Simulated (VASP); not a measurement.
# LaHg2 (P-3m1) in VASP: a series of runs, part 2 of 2

VASP 6.6.1.

**4. Electric field gradients, PBEsol (27.48 Å³/atom)**

This run uses another cell than the first one, of 27.48 Å³/atom.

Contents of INCAR:

```
SYSTEM = LaHg2
PREC     = Accurate       ! precision mode
ENCUT    = 520            ! plane-wave cutoff, eV
EDIFF    = 1E-8           ! SCF threshold, eV
ISMEAR   = -1             ! smearing method
SIGMA    = 0.03           ! smearing width, eV
LREAL    = .FALSE.        ! projectors in reciprocal space
LASPH    = .TRUE.         ! aspherical terms in the spheres
NELM     = 60             ! most SCF steps
ALGO     = Normal         ! electronic algorithm
ISIF     = 2              ! what is computed and relaxed
LWAVE    = .FALSE.        ! write WAVECAR
LCHARG   = .FALSE.        ! write CHGCAR
GGA      = PS             ! functional
LEFG     = .TRUE.       
NBANDS   = 24             ! bands
```

Contents of KPOINTS:

```
Automatic mesh
0
G
  10 10 11
  0 0 0
```

Contents of POSCAR:

```
LaHg2
1.0
    5.0572813641      0.0000000000      0.0000000000
   -2.5286406820      4.3797341353      0.0000000000
    0.0000000000      0.0000000000      3.7215868018
La Hg
1 2
Direct
    0.0000000000      0.0000000000      0.0000000000
    0.3333333333      0.6666666667      0.4500000000
    0.6666666667      0.3333333333      0.5500000000
```

Potentials or basis: VASP PAW PBE potentials, release 64 (La, Hg).

The run is started by

```bash
cat potpaw_PBE.64/La/POTCAR potpaw_PBE.64/Hg/POTCAR > POTCAR
mpirun -np 1 vasp_std > vasp.out
```

OUTCAR:

```text
SYSTEM = LaHg2
   PREC = Accurate
   ENCUT = 520
   EDIFF = 1E-8
   ISMEAR = -1
   LREAL = .FALSE.
   LASPH = .TRUE.
   NELM = 60
   ISIF = 2
   GGA = PS

 ion  position               nearest neighbor table
   1  0.000  0.000  0.000-   2 3.37   3 3.37   2 3.37   3 3.37   3 3.37   2 3.37   3 3.57   2 3.57
                             2 3.57   3 3.57   3 3.57   2 3.57
   2  0.333  0.667  0.450-   3 2.94   3 2.94   3 2.94   1 3.37   1 3.37   1 3.37   1 3.57   1 3.57
                             1 3.57
   3  0.667  0.333  0.550-   2 2.94   2 2.94   2 2.94   1 3.37   1 3.37   1 3.37   1 3.57   1 3.57
                             1 3.57

  LATTYP: Found a hexagonal cell.
 ALAT       =     5.0572813641
 C/A-ratio  =     0.7358868400

  Lattice vectors:

 A1 = (   5.0572813641,   0.0000000000,   0.0000000000)
 A2 = (  -2.5286406820,   4.3797341353,   0.0000000000)
 A3 = (   0.0000000000,   0.0000000000,   3.7215868018)

Analysis of symmetry for initial positions (statically):
=====================================================================
 Subroutine PRICEL returns:
 Original cell was already a primitive cell.

 Routine SETGRP: Setting up the symmetry group for a
 hexagonal supercell.

 Subroutine GETGRP returns: Found 12 space group operations
 (whereof 12 operations were pure point group operations)
 out of a pool of 24 trial point group operations.

The static configuration has the point symmetry D_3d.

Analysis of symmetry for dynamics (positions and initial velocities):
=====================================================================
 Subroutine PRICEL returns:
 Original cell was already a primitive cell.

 Routine SETGRP: Setting up the symmetry group for a
 hexagonal supercell.

 Subroutine GETGRP returns: Found 12 space group operations
 (whereof 12 operations were pure point group operations)
 out of a pool of 24 trial point group operations.

The dynamic configuration has the point symmetry D_3d.

 Subroutine INISYM returns: Found 12 space group operations
 (whereof 12 operations are pure point group operations),
 and found     1 'primitive' translations

----------------------------------------------------------------------------------------

                                     Primitive cell

  volume of cell :      82.4315

  direct lattice vectors                    reciprocal lattice vectors
     5.057281364  0.000000000  0.000000000     0.197734697  0.114162181  0.000000000
    -2.528640682  4.379734135  0.000000000     0.000000000  0.228324362  0.000000000
     0.000000000  0.000000000  3.721586802     0.000000000  0.000000000  0.268702587

  length of vectors
     5.057281364  5.057281364  3.721586802     0.228324361  0.228324362  0.268702587

  position of ions in fractional coordinates (direct lattice)
     0.000000000  0.000000000  0.000000000
     0.333333333  0.666666667  0.450000000
     0.666666667  0.333333333  0.550000000

  ion indices of the primitive-cell ions
   primitive index   ion index
                 1           1
                 2           2
                 3           3

[... 82 lines left out ...]
   NELECT =      35.0000    total number of electrons
   NUPDOWN=      -1.0000    fix difference up-down
   EMIN   =  10.00;   EMAX   =-10.00  energy-range for DOS
   EFERMI =   0.00;   METHOD = LEGACY
   ISMEAR =    -1;   SIGMA  =   0.03  broadening in eV -4-tet -1-fermi 0-gaus
   EFERMI_NEDOS =   21; number of points for ismear=-14 and -15
   IALGO  =     38    algorithm
   IMIX   =      4    mixing-type and parameters
     AMIX     =   0.40;   BMIX     =  1.00
     AMIX_MAG =   1.60;   BMIX_MAG =  1.00
  volume/ion in A,a.u.               =      27.48       185.42
  Fermi-wavevector in a.u.,A,eV,Ry     =   1.230457  2.325227 20.599559  1.514025
  Thomas-Fermi vector in A             =   2.365305
   LORBIT       =      0    0 simple, 1 ext, 2 COOP (PROOUT), +10 PAW based schemes
   GGA     = PS    functional components
   LHFCALC =     F    Hartree Fock is set to
   AEXX    =    0.0000 exact exchange contribution
   IVDW    =     0    specifies the selected vdW correction
   LEPSILON=     F    determine dielectric tensor
   LRPA    =     F    only Hartree local field effects (RPA)
 non-spin polarized calculation
  energy-cutoff  :      520.00
  volume of cell :       82.43
 maximum number of plane-waves:      2236
 NGX is ok and might be reduce to    40
   NGX = 19   NGY = 19   NGZ = 13

 number of electron      34.9999998 magnetization

 Free energy of the ion-electron system (eV)
  ---------------------------------------------------
  ext. energy  EPLUGINS =         0.00000000
  ---------------------------------------------------
  free energy    TOTEN  =        -8.10853819 eV

  energy without entropy =       -8.10064512  energy(sigma->0) =       -8.10459165

 E-fermi :   5.2439     XC(G=0): -10.5418

 val. band max:        5.2412885784   @ k =   0.0000   0.1000   0.4545
 cond. band min:       5.2470320597   @ k =   0.3000   0.1000   0.4545
 fundamental gap:      0.0057434813
 Fermi energy:         5.2439396573

 k-point     1 :       0.0000    0.0000    0.0000
  band No.  band energies     occupation
      1     -27.9268      2.00000
      2     -11.6170      2.00000
      3     -11.6170      2.00000
      4     -11.2294      2.00000
      5      -2.9119      2.00000
      6      -2.1879      2.00000
[... 637 lines left out ...]
     23       6.9268      0.00000
     24       6.9539      0.00000

 [... further k-points ...]

------------------------ aborting loop because EDIFF is reached ----------------------------------------

  FORCE on cell =-STRESS in cart. coord.  units (eV):
  Direction    XX          YY          ZZ          XY          YZ          ZX
  --------------------------------------------------------------------------------------
  -------------------------------------------------------------------------------------
  Total       -1.9699679     -1.9699679     -1.9480478     -0.0000000      0.0000000      0.0000000
  in kB      -38.2892368    -38.2892368    -37.8631879     -0.0000000      0.0000000      0.0000000
  external PRESSURE =     -38.1472205 kB  Pullay stress =       0.0000000 kB

 VOLUME and BASIS-vectors are now :
 -----------------------------------------------------------------------------
  energy-cutoff  :      520.00
  volume of cell :       82.43
      direct lattice vectors                 reciprocal lattice vectors
     5.057281364  0.000000000  0.000000000     0.197734697  0.114162181  0.000000000
    -2.528640682  4.379734135  0.000000000     0.000000000  0.228324362  0.000000000
     0.000000000  0.000000000  3.721586802     0.000000000  0.000000000  0.268702587

 POSITION                                       TOTAL-FORCE (eV/Angst)
 -----------------------------------------------------------------------------------
      0.00000      0.00000      0.00000        -0.000000      0.000000     -0.000000
     -0.00000      2.91982      1.67471         0.000000      0.000000      0.244013
      2.52864      1.45991      2.04687        -0.000000      0.000000     -0.244013
 -----------------------------------------------------------------------------------
    total drift:                                0.000000     -0.000000      0.000000

  FREE ENERGIE OF THE ION-ELECTRON SYSTEM (eV)
  ---------------------------------------------------
  free  energy   TOTEN  =        -8.1085381932 eV

  energy  without entropy=       -8.1006451155  energy(sigma->0) =       -8.10459165

 Electric field gradients (V/A^2)
---------------------------------------------------------------------
 ion       V_xx      V_yy      V_zz      V_xy      V_xz      V_yz
---------------------------------------------------------------------
   1     -29.834   -29.834    59.667     0.000     0.000    -0.000
   2    -125.081  -125.081   250.162    -0.000    -0.000     0.000
   3    -125.081  -125.081   250.162    -0.000    -0.000     0.000
---------------------------------------------------------------------

 Electric field gradients after diagonalization (V/A^2)
 (convention: |V_zz| > |V_xx| > |V_yy|)
----------------------------------------------------------------------
 ion       V_xx      V_yy      V_zz     asymmetry (V_yy - V_xx)/ V_zz
----------------------------------------------------------------------
   1     -29.834   -29.833    59.667       0.000
   2    -125.082  -125.081   250.162       0.000
   3    -125.082  -125.081   250.162       0.000
----------------------------------------------------------------------

           NMR quadrupolar parameters

 Cq : quadrupolar parameter    Cq=e*Q*V_zz/h
 eta: asymmetry parameters     (V_yy - V_xx)/ V_zz
 Q  : nuclear electric quadrupole moment in mb (millibarn)
----------------------------------------------------------------------
 ion       Cq(MHz)       eta       Q (mb)
----------------------------------------------------------------------
   1       0.144       0.000       1.000
   2       0.605       0.000       1.000
   3       0.605       0.000       1.000
----------------------------------------------------------------------
```

It took 10 min on 1 thread of Intel Xeon 8259CL, shared host; peak memory 0.41 GiB.

Results:

```yaml
Free_energy: -8.1085 eV
Pressure: -3.8 GPa
Largest_force: 0.244 eV/Å
Band_gap_on_the_k_mesh: zero (an odd number of electrons rules out a gap without spin polarisation)
Largest_electric_field_gradient_by_atom: La +59.7; Hg +250.2 V/Å²
```

Forces in eV/Å, atoms in the order of the input:
```
La   0.000  0.000  0.000
Hg   0.000  0.000  0.244
Hg   0.000  0.000 -0.244
```

Electric field gradients, principal values (V/Å²):
| atom | least | middle | greatest (by size) |
| --- | --- | --- | --- |
| 1 La | -29.833 | -29.834 | 59.667 |
| 2 Hg | -125.081 | -125.082 | 250.162 |
| 3 Hg | -125.081 | -125.082 | 250.162 |

Caveat: the cell stands under tension; without QUAD_EFG the Cq values of the log hold for a quadrupole moment of 1 mb, not for the nuclei; the PAW data sets were made with another functional, which shifts forces and pressure a little; spin-orbit coupling is left out, which moves the levels of the heavy elements.
